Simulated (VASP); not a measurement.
# YP2Pd2 (I4/mmm) in VASP: single point with r2SCAN

Aim: the single point of YP2Pd2 with r2SCAN.

Program: VASP 6.6.1. These are calculated values, not measurements. Logs are shortened: lines on timing, memory, paths and dates and some standing lists are left out, and cuts for length are marked.

## 1. The cell of the first run

It takes space group I4/mmm (No. 139, tetragonal). Conventional cell: a = 3.980 Å, b = 3.980 Å, c = 9.755 Å, α = 90.00°, β = 90.00°, γ = 90.00°. Y (site symmetry 4/mmm) has 10 P at 3.01 to 3.81 Å and 8 Pd at 3.15 Å and 4 Y at 3.98 Å within 4.0 Å. P (site symmetry 4mm) has 1 P at 2.14 Å and 4 Pd at 2.42 Å within 2.8 Å. Pd (site symmetry -4m2) has 4 P at 2.42 Å and 4 Pd at 2.81 Å and 4 Y at 3.15 Å within 3.2 Å.

## 2. Single point, r2SCAN (15.46 Å³/atom)

POSCAR reads:

```
YP2Pd2
1.0
   -1.9902123275      1.9902123275      4.8777166714
    1.9902123275     -1.9902123275      4.8777166714
    1.9902123275      1.9902123275     -4.8777166714
Y P Pd
1 2 2
Direct
    0.0000000000      0.0000000000      0.0000000000
    0.3903867358      0.3903867358      0.0000000000
    0.6096132642      0.6096132642      0.0000000000
    0.7500000000      0.2500000000      0.5000000000
    0.2500000000      0.7500000000      0.5000000000
```

INCAR.step1 reads:

```
  ALGO = Normal
  EDIFF = 1E-4
  ENCUT = 520
  GGA = PE
  ISMEAR = 0
  LASPH = True
  LCHARG = False
  LREAL = False
  LWAVE = True
  NBANDS = 28
  NELM = 80
  PREC = Accurate
  SIGMA = 0.1
```

INCAR.step2 reads:

```
  ALGO = Normal
  EDIFF = 1E-7
  ENCUT = 520
  ISIF = 2
  ISMEAR = 0
  ISTART = 1
  LASPH = True
  LCHARG = False
  LMIXTAU = True
  LREAL = False
  LWAVE = False
  METAGGA = R2SCAN
  NBANDS = 28
  NELM = 80
  PREC = Accurate
  SIGMA = 0.1
```

KPOINTS reads:

```
k-points
0
Gamma
  12 12 12
```

Potentials or basis: VASP PAW PBE potentials, release 64 (Y_sv, P, Pd).

The run is started by

```console
> cat potpaw_PBE.64/Y_sv/POTCAR potpaw_PBE.64/P/POTCAR potpaw_PBE.64/Pd/POTCAR > POTCAR
> cp INCAR.step1 INCAR
> mpirun -np 1 vasp_std > vasp.out
> cp INCAR.step2 INCAR
> mpirun -np 1 vasp_std > vasp.out
```

OUTCAR:

```text
EDIFF = 1E-7
   ENCUT = 520
   ISIF = 2
   ISMEAR = 0
   ISTART = 1
   LASPH = True
   LREAL = False
   METAGGA = R2SCAN
   NELM = 80
   PREC = Accurate

 ion  position               nearest neighbor table
   1  0.000  0.000  0.000-   3 3.01   3 3.01   3 3.01   2 3.01   3 3.01   2 3.01   2 3.01   2 3.01
                             5 3.15   4 3.15   5 3.15   4 3.15   4 3.15   4 3.15   5 3.15   5 3.15
   2  0.390  0.390  0.000-   3 2.14   4 2.42   5 2.42   5 2.42   4 2.42   1 3.01   1 3.01   1 3.01
                             1 3.01
   3  0.610  0.610  0.000-   2 2.14   4 2.42   5 2.42   4 2.42   5 2.42   1 3.01   1 3.01   1 3.01
                             1 3.01
   4  0.750  0.250  0.500-   2 2.42   3 2.42   2 2.42   3 2.42   5 2.81   5 2.81   5 2.81   5 2.81
                             1 3.15   1 3.15   1 3.15   1 3.15
   5  0.250  0.750  0.500-   2 2.42   3 2.42   2 2.42   3 2.42   4 2.81   4 2.81   4 2.81   4 2.81
                             1 3.15   1 3.15   1 3.15   1 3.15

  LATTYP: Found a body centered tetragonal cell.
 ALAT       =     3.9804246550
 C/A-ratio  =     2.4508524060

  Lattice vectors:

 A1 = (  -1.9902123275,   1.9902123275,   4.8777166714)
 A2 = (   1.9902123275,  -1.9902123275,   4.8777166714)
 A3 = (   1.9902123275,   1.9902123275,  -4.8777166714)

Analysis of symmetry for initial positions (statically):
=====================================================================
 Subroutine PRICEL returns:
 Original cell was already a primitive cell.

 Routine SETGRP: Setting up the symmetry group for a
 body centered tetragonal supercell.

 Subroutine GETGRP returns: Found 16 space group operations
 (whereof 16 operations were pure point group operations)
 out of a pool of 16 trial point group operations.

The static configuration has the point symmetry D_4h.

Analysis of symmetry for dynamics (positions and initial velocities):
=====================================================================
 Subroutine PRICEL returns:
 Original cell was already a primitive cell.

 Routine SETGRP: Setting up the symmetry group for a
 body centered tetragonal supercell.

 Subroutine GETGRP returns: Found 16 space group operations
 (whereof 16 operations were pure point group operations)
 out of a pool of 16 trial point group operations.

The dynamic configuration has the point symmetry D_4h.

 Subroutine INISYM returns: Found 16 space group operations
 (whereof 16 operations are pure point group operations),
 and found     1 'primitive' translations

----------------------------------------------------------------------------------------

                                     Primitive cell

  volume of cell :      77.2815

  direct lattice vectors                    reciprocal lattice vectors
    -1.990212328  1.990212328  4.877716671     0.000000000  0.251229476  0.102506979
     1.990212328 -1.990212328  4.877716671     0.251229476  0.000000000  0.102506979
     1.990212328  1.990212328 -4.877716671     0.251229476  0.251229476  0.000000000

  length of vectors
     5.631519346  5.631519346  5.631519346     0.271337300  0.271337300  0.355292132

  position of ions in fractional coordinates (direct lattice)
     0.000000000  0.000000000  0.000000000
     0.390386736  0.390386736  0.000000000
     0.609613264  0.609613264  0.000000000
     0.750000000  0.250000000  0.500000000
     0.250000000  0.750000000  0.500000000

  ion indices of the primitive-cell ions
   primitive index   ion index
                 1           1
                 2           2
                 3           3
                 4           4
                 5           5

----------------------------------------------------------------------------------------

 KPOINTS: k-points

Automatic generation of k-mesh.
 Grid dimensions read from file:
 generate k-points for:   12   12   12

 Generating k-lattice:

  Cartesian coordinates                     Fractional coordinates (reciprocal lattice)
     0.000000000  0.020935790  0.008542248     0.083333333 -0.000000000  0.000000000
     0.020935790  0.000000000  0.008542248    -0.000000000  0.083333333  0.000000000
     0.020935790  0.020935790  0.000000000     0.000000000  0.000000000  0.083333333

  Length of vectors
     0.022611442  0.022611442  0.029607678

  Shift w.r.t. Gamma in fractional coordinates (k-lattice)
     0.000000000  0.000000000  0.000000000

 Subroutine IBZKPT returns following result:
 ===========================================

 Found    163 irreducible k-points:

 Following reciprocal coordinates:
            Coordinates               Weight
  0.000000  0.000000  0.000000      1.000000
  0.083333 -0.000000  0.000000      8.000000
  0.166667  0.000000  0.000000      8.000000
  0.250000  0.000000 -0.000000      8.000000
  0.333333 -0.000000  0.000000      8.000000
  0.416667  0.000000 -0.000000      8.000000
[... 16 lines left out ...]
  0.500000  0.166667  0.000000     16.000000
 -0.416667  0.166667  0.000000     16.000000
 [... further k-points ...]
   k-points           NKPTS =    163   k-points in BZ     NKDIM =    163   number of bands    NBANDS=     28
   number of dos      NEDOS =    301   number of ions     NIONS =      5
   total plane-waves  NPLWV =  74088
   dimension x,y,z NGX =    42 NGY =   42 NGZ =   42
   dimension x,y,z NGXF=    84 NGYF=   84 NGZF=   84
   ions per type =               1   2   2
   NGX,Y,Z   is equivalent  to a cutoff of  12.40, 12.40, 12.40 a.u.
   NGXF,Y,Z  is equivalent  to a cutoff of  24.80, 24.80, 24.80 a.u.
 SYSTEM =  unknown system
   PREC   = accura    normal or accurate (medium, high low for compatibility)
   ISTART =      1    job   : 0-new  1-cont  2-samecut
   ICHARG =      0    charge: 1-file 2-atom 10-const
   ISPIN  =      1    spin polarized calculation?
   LNONCOLLINEAR =      F non collinear calculations
   LSORBIT =      F    spin-orbit coupling
   LASPH  =      T    aspherical Exc in radial PAW
   ENCUT  =  520.0 eV  38.22 Ry    6.18 a.u.  10.47 10.47 10.47*2*pi/ulx,y,z
   NELM   =     80;   NELMIN=  2; NELMDL=  0     # of ELM steps
   EDIFF  = 0.1E-06   stopping-criterion for ELM
   LREAL  =      F    real-space projection
   EDIFFG = 0.1E-05   stopping-criterion for IOM
   NSW    =      0    number of steps for IOM
   IBRION =     -1    ionic relax: 0-MD 1-quasi-New 2-CG
   NFREE  =      0    steps in history (QN), initial steepest desc. (CG)
   ISIF   =      2    stress and relaxation
   ISYM   =      2    0-nonsym 1-usesym 2-fastsym
   POTIM  = 0.5000    time-step for ionic-motion
   TEBEG  =    0.0;   TEEND  =   0.0 temperature during run
   PSTRESS=    0.0 pullay stress
   NELECT =      41.0000    total number of electrons
   NUPDOWN=      -1.0000    fix difference up-down
   EMIN   =  10.00;   EMAX   =-10.00  energy-range for DOS
   EFERMI =   0.00;   METHOD = LEGACY
   ISMEAR =     0;   SIGMA  =   0.10  broadening in eV -4-tet -1-fermi 0-gaus
   EFERMI_NEDOS =   21; number of points for ismear=-14 and -15
   IALGO  =     38    algorithm
   IMIX   =      4    mixing-type and parameters
     AMIX     =   0.40;   BMIX     =  1.00
     AMIX_MAG =   1.60;   BMIX_MAG =  1.00
  volume/ion in A,a.u.               =      15.46       104.30
  Fermi-wavevector in a.u.,A,eV,Ry     =   1.325290  2.504435 23.897193  1.756394
  Thomas-Fermi vector in A             =   2.454762
   LORBIT       =      0    0 simple, 1 ext, 2 COOP (PROOUT), +10 PAW based schemes
   METAGGA = R2SCAN    functional components
   LHFCALC =     F    Hartree Fock is set to
   AEXX    =    0.0000 exact exchange contribution
   IVDW    =     0    specifies the selected vdW correction
   LEPSILON=     F    determine dielectric tensor
   LRPA    =     F    only Hartree local field effects (RPA)
 non-spin polarized calculation
 Gauss-broadening in eV      SIGMA  =   0.10
  energy-cutoff  :      520.00
  volume of cell :       77.28
 maximum number of plane-waves:      2131
 NGX is ok and might be reduce to    42
   NGX = 21   NGY = 21   NGZ = 21

 number of electron      41.0000003 magnetization

 Free energy of the ion-electron system (eV)
  ---------------------------------------------------
  ext. energy  EPLUGINS =         0.00000000
  ---------------------------------------------------
  free energy    TOTEN  =       -89.08580322 eV

  energy without entropy =      -89.07998345  energy(sigma->0) =      -89.08289333

 E-fermi :  10.0260     XC(G=0): -12.9092

 val. band max:       10.0257569337   @ k =  -0.3333  -0.3333   0.3333
 cond. band min:      10.0263300805   @ k =  -0.2500  -0.3333   0.0833
 fundamental gap:      0.0005731468
 Fermi energy:        10.0259726828

 k-point     1 :       0.0000    0.0000    0.0000
  band No.  band energies     occupation
      1     -34.6312      2.00000
      2     -14.0230      2.00000
      3     -13.9932      2.00000
      4     -13.9932      2.00000
      5      -5.1401      2.00000
      6      -1.2540      2.00000
[... 20 lines left out ...]
     27      15.2076      0.00000
     28      15.2080      0.00000

 k-point     2 :       0.0833   -0.0000    0.0000
  band No.  band energies     occupation
      1     -34.6307      2.00000
      2     -14.0224      2.00000
      3     -14.0055      2.00000
      4     -13.9918      2.00000
      5      -5.0847      2.00000
      6      -1.2722      2.00000
[... 20 lines left out ...]
     27      15.0698      0.00000
     28      15.2379      0.00000

 k-point     3 :       0.1667    0.0000    0.0000
  band No.  band energies     occupation
      1     -34.6293      2.00000
      2     -14.0389      2.00000
      3     -14.0204      2.00000
      4     -13.9877      2.00000
      5      -4.9297      2.00000
      6      -1.3215      2.00000
[... 20 lines left out ...]
     27      14.6858      0.00000
     28      15.5364      0.00000

 k-point     4 :       0.2500    0.0000   -0.0000
  band No.  band energies     occupation
      1     -34.6275      2.00000
      2     -14.0834      2.00000
      3     -14.0177      2.00000
      4     -13.9822      2.00000
      5      -4.7081      2.00000
      6      -1.3908      2.00000
[... 578 lines left out ...]
     27      14.5134      0.00000
     28      15.8085      0.00000

 k-point    23 :       0.5000    0.1667    0.0000
  band No.  band energies     occupation
      1     -34.6223      2.00000
      2     -14.1557      2.00000
      3     -14.0077      2.00000
      4     -14.0071      2.00000
      5      -4.2490      2.00000
      6      -1.4335      2.00000
[... 20 lines left out ...]
     27      14.4180      0.00000
     28      15.5894      0.00000

 k-point    24 :      -0.4167    0.1667    0.0000
  band No.  band energies     occupation
      1     -34.6228      2.00000
      2     -14.1454      2.00000
      3     -14.0092      2.00000
      4     -14.0074      2.00000
      5      -4.3241      2.00000
      6      -1.3469      2.00000
[... 20 lines left out ...]
     27      14.6205      0.00000
     28      15.3162      0.00000

 [... further k-points ...]
[... 5 lines left out ...]
  --------------------------------------------------------------------------------------
  -------------------------------------------------------------------------------------
  Total        5.0736359      5.0736359      4.7708488      0.0000000     -0.0000000      0.0000000
  in kB      105.1851646    105.1851646     98.9078698      0.0000000     -0.0000000      0.0000000
  external PRESSURE =     103.0927330 kB  Pullay stress =       0.0000000 kB

 VOLUME and BASIS-vectors are now :
 -----------------------------------------------------------------------------
  energy-cutoff  :      520.00
  volume of cell :       77.28
      direct lattice vectors                 reciprocal lattice vectors
    -1.990212328  1.990212328  4.877716671     0.000000000  0.251229476  0.102506979
     1.990212328 -1.990212328  4.877716671     0.251229476  0.000000000  0.102506979
     1.990212328  1.990212328 -4.877716671     0.251229476  0.251229476  0.000000000

 POSITION                                       TOTAL-FORCE (eV/Angst)
 -----------------------------------------------------------------------------------
      0.00000      0.00000      0.00000        -0.000000     -0.000000     -0.000000
      0.00000      0.00000      3.80839        -0.000000     -0.000000      0.096111
      0.00000      0.00000      5.94704         0.000000      0.000000     -0.096111
      0.00000      1.99021      2.43886        -0.000000     -0.000000     -0.000000
      1.99021      0.00000      2.43886        -0.000000     -0.000000     -0.000000
 -----------------------------------------------------------------------------------
    total drift:                               -0.000000     -0.000000      0.000000

  FREE ENERGIE OF THE ION-ELECTRON SYSTEM (eV)
  ---------------------------------------------------
  free  energy   TOTEN  =       -89.0858032211 eV

  energy  without entropy=      -89.0799834488  energy(sigma->0) =      -89.08289333
```

Run time: 71 min. Hardware: 1 thread of Intel Xeon 8259CL, shared host; peak memory 0.57 GiB.

Results:

* Free energy: -89.0858 eV
* Pressure: 10.3 GPa
* Largest force: 0.096 eV/Å
* Band gap on the k mesh: zero (an odd number of electrons rules out a gap without spin polarisation)

Forces in eV/Å, atoms in the order of the input:
```
Y    0.000  0.000  0.000
P    0.000  0.000  0.096
P    0.000  0.000 -0.096
Pd   0.000  0.000  0.000
Pd   0.000  0.000  0.000
```

Caveat: the cell stands under pressure; the PAW data sets were made with another functional, which shifts forces and pressure a little.
